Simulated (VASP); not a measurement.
# Cd3Pd (I4/mmm) in VASP: single point with PBEsol

Aim: the single point of Cd3Pd with PBEsol.

Program: VASP 6.6.1. These are calculated values, not measurements. Logs are shortened: lines on timing, memory, paths and dates and some standing lists are left out, and cuts for length are marked.

**1. The cell of the first run**

Symmetry: I4/mmm, No. 139, tetragonal system. The conventional cell has a = 4.142 Å, b = 4.142 Å, c = 8.707 Å, α = 90.00°, β = 90.00°, γ = 90.00°. Cd (site symmetry -4m2) has 8 Cd at 2.93 to 3.00 Å and 4 Pd at 3.00 Å within 3.9 Å. Cd (site symmetry 4/mmm) has 4 Pd at 2.93 Å and 8 Cd at 3.00 Å within 3.9 Å. Pd (site symmetry 4/mmm) has 12 Cd at 2.93 to 3.00 Å within 3.9 Å.

**2. Single point, PBEsol**

INCAR reads:

```
ALGO = Fast
EDIFF = 1E-6
ENCUT = 520
GGA = PS
ISIF = 2
ISMEAR = 0
LASPH = True
LCHARG = False
LREAL = False
LWAVE = False
NBANDS = 31
NELM = 80
PREC = Accurate
SIGMA = 0.05
```

KPOINTS reads:

```
k-points
0
Gamma
  12 12 12
```

POSCAR reads:

```
Cd3Pd
1.0
   -2.0710229800      2.0710229800      4.3533922200
    2.0710229800     -2.0710229800      4.3533922200
    2.0710229800      2.0710229800     -4.3533922200
Cd Pd
3 1
Direct
    0.7500000000      0.2500000000      0.5000000000
    0.2500000000      0.7500000000      0.5000000000
    0.5000000000      0.5000000000      0.0000000000
    0.0000000000      0.0000000000      0.0000000000
```

Potentials or basis: VASP PAW PBE potentials, release 64 (Cd, Pd).

Launch:

```console
$ cat potpaw_PBE.64/Cd/POTCAR potpaw_PBE.64/Pd/POTCAR > POTCAR
$ mpirun -np 1 vasp_std > vasp.out
```

OUTCAR:

```text
EDIFF = 1E-6
   ENCUT = 520
   GGA = PS
   ISIF = 2
   ISMEAR = 0
   LASPH = True
   LREAL = False
   NELM = 80
   PREC = Accurate

 ion  position               nearest neighbor table
   1  0.750  0.250  0.500-   2 2.93   2 2.93   2 2.93   2 2.93   3 3.00   3 3.00   4 3.00   4 3.00
                             4 3.00   3 3.00   4 3.00   3 3.00
   2  0.250  0.750  0.500-   1 2.93   1 2.93   1 2.93   1 2.93   4 3.00   4 3.00   3 3.00   3 3.00
                             4 3.00   3 3.00   4 3.00   3 3.00
   3  0.500  0.500  0.000-   4 2.93   4 2.93   4 2.93   4 2.93   2 3.00   2 3.00   1 3.00   1 3.00
                             2 3.00   1 3.00   2 3.00   1 3.00
   4  0.000  0.000  0.000-   3 2.93   3 2.93   3 2.93   3 2.93   1 3.00   1 3.00   2 3.00   2 3.00
                             2 3.00   1 3.00   2 3.00   1 3.00

  LATTYP: Found a body centered tetragonal cell.
 ALAT       =     4.1420459600
 C/A-ratio  =     2.1020492105

  Lattice vectors:

 A1 = (  -2.0710229800,   2.0710229800,   4.3533922200)
 A2 = (   2.0710229800,  -2.0710229800,   4.3533922200)
 A3 = (   2.0710229800,   2.0710229800,  -4.3533922200)

Analysis of symmetry for initial positions (statically):
=====================================================================
 Subroutine PRICEL returns:
 Original cell was already a primitive cell.

 Routine SETGRP: Setting up the symmetry group for a
 body centered tetragonal supercell.

 Subroutine GETGRP returns: Found 16 space group operations
 (whereof 16 operations were pure point group operations)
 out of a pool of 16 trial point group operations.

The static configuration has the point symmetry D_4h.

Analysis of symmetry for dynamics (positions and initial velocities):
=====================================================================
 Subroutine PRICEL returns:
 Original cell was already a primitive cell.

 Routine SETGRP: Setting up the symmetry group for a
 body centered tetragonal supercell.

 Subroutine GETGRP returns: Found 16 space group operations
 (whereof 16 operations were pure point group operations)
 out of a pool of 16 trial point group operations.

The dynamic configuration has the point symmetry D_4h.

 Subroutine INISYM returns: Found 16 space group operations
 (whereof 16 operations are pure point group operations),
 and found     1 'primitive' translations

----------------------------------------------------------------------------------------

[... 97 lines left out ...]
   LREAL  =      F    real-space projection
   EDIFFG = 0.1E-04   stopping-criterion for IOM
   NSW    =      0    number of steps for IOM
   IBRION =     -1    ionic relax: 0-MD 1-quasi-New 2-CG
   NFREE  =      0    steps in history (QN), initial steepest desc. (CG)
   ISIF   =      2    stress and relaxation
   ISYM   =      2    0-nonsym 1-usesym 2-fastsym
   POTIM  = 0.5000    time-step for ionic-motion
   TEBEG  =    0.0;   TEEND  =   0.0 temperature during run
   PSTRESS=    0.0 pullay stress
   NELECT =      46.0000    total number of electrons
   NUPDOWN=      -1.0000    fix difference up-down
   EMIN   =  10.00;   EMAX   =-10.00  energy-range for DOS
   EFERMI =   0.00;   METHOD = LEGACY
   ISMEAR =     0;   SIGMA  =   0.05  broadening in eV -4-tet -1-fermi 0-gaus
   EFERMI_NEDOS =   21; number of points for ismear=-14 and -15
   IALGO  =     68    algorithm
   IMIX   =      4    mixing-type and parameters
     AMIX     =   0.40;   BMIX     =  1.00
     AMIX_MAG =   1.60;   BMIX_MAG =  1.00
  volume/ion in A,a.u.               =      18.67       126.01
  Fermi-wavevector in a.u.,A,eV,Ry     =   1.392862  2.632128 26.396198  1.940066
  Thomas-Fermi vector in A             =   2.516564
   LORBIT       =      0    0 simple, 1 ext, 2 COOP (PROOUT), +10 PAW based schemes
   GGA     = PS    functional components
   LHFCALC =     F    Hartree Fock is set to
   AEXX    =    0.0000 exact exchange contribution
   IVDW    =     0    specifies the selected vdW correction
   LEPSILON=     F    determine dielectric tensor
   LRPA    =     F    only Hartree local field effects (RPA)
 non-spin polarized calculation
 RMM-DIIS sequential band-by-band and
 Gauss-broadening in eV      SIGMA  =   0.05
  energy-cutoff  :      520.00
  volume of cell :       74.69
 maximum number of plane-waves:      2028
   NGX = 19   NGY = 19   NGZ = 19

 number of electron      45.9999993 magnetization

 Free energy of the ion-electron system (eV)
  ---------------------------------------------------
  ext. energy  EPLUGINS =         0.00000000
  ---------------------------------------------------
  free energy    TOTEN  =       -10.49374533 eV

  energy without entropy =      -10.49165008  energy(sigma->0) =      -10.49269771

 E-fermi :   4.3712     XC(G=0): -11.9978

 val. band max:        4.3705387418   @ k =  -0.3333  -0.4167   0.1667
 cond. band min:       4.3719367288   @ k =  -0.0833   0.0833   0.0833
 fundamental gap:      0.0013979869
 Fermi energy:         4.3712131066

 k-point     1 :       0.0000    0.0000    0.0000
  band No.  band energies     occupation
      1      -5.4433      2.00000
      2      -5.3152      2.00000
      3      -5.1923      2.00000
      4      -4.7334      2.00000
      5      -4.7334      2.00000
      6      -4.6853      2.00000
[... 805 lines left out ...]
     30      13.3349      0.00000
     31      13.6319      0.00000

 [... further k-points ...]

------------------------ aborting loop because EDIFF is reached ----------------------------------------

  FORCE on cell =-STRESS in cart. coord.  units (eV):
  Direction    XX          YY          ZZ          XY          YZ          ZX
  --------------------------------------------------------------------------------------
  -------------------------------------------------------------------------------------
  Total       -1.2942382     -1.2942382     -1.3324376      0.0000000      0.0000000      0.0000000
  in kB      -27.7630490    -27.7630490    -28.5824751      0.0000000      0.0000000      0.0000000
  external PRESSURE =     -28.0361910 kB  Pullay stress =       0.0000000 kB

 VOLUME and BASIS-vectors are now :
 -----------------------------------------------------------------------------
  energy-cutoff  :      520.00
  volume of cell :       74.69
      direct lattice vectors                 reciprocal lattice vectors
    -2.071022980  2.071022980  4.353392220     0.000000000  0.241426582  0.114852964
     2.071022980 -2.071022980  4.353392220     0.241426582  0.000000000  0.114852964
     2.071022980  2.071022980 -4.353392220     0.241426582  0.241426582  0.000000000

 POSITION                                       TOTAL-FORCE (eV/Angst)
 -----------------------------------------------------------------------------------
      0.00000      2.07102      2.17670        -0.000000      0.000000     -0.000000
      2.07102      0.00000      2.17670         0.000000     -0.000000      0.000000
      0.00000      0.00000      4.35339        -0.000000     -0.000000     -0.000000
      0.00000      0.00000      0.00000        -0.000000     -0.000000     -0.000000
 -----------------------------------------------------------------------------------
    total drift:                               -0.000000     -0.000000      0.000000

  FREE ENERGIE OF THE ION-ELECTRON SYSTEM (eV)
  ---------------------------------------------------
  free  energy   TOTEN  =       -10.4937453347 eV

  energy  without entropy=      -10.4916500783  energy(sigma->0) =      -10.49269771
```

Run time: 13 min. Hardware: 1 thread of Intel Xeon 8259CL, shared host; peak memory 0.48 GiB.

What came out:

| Item | Value |
| --- | --- |
| Free energy | -10.4937 eV |
| Pressure | -2.8 GPa |
| Band gap on the k mesh | zero (bands 23 and 24 overlap by 4.25 eV) |

Stress tensor (GPa, compression positive):
```
-2.78  0.00  0.00
 0.00 -2.78  0.00
 0.00  0.00 -2.86
```

Caveat: the PAW data sets were made with another functional, which shifts forces and pressure a little.
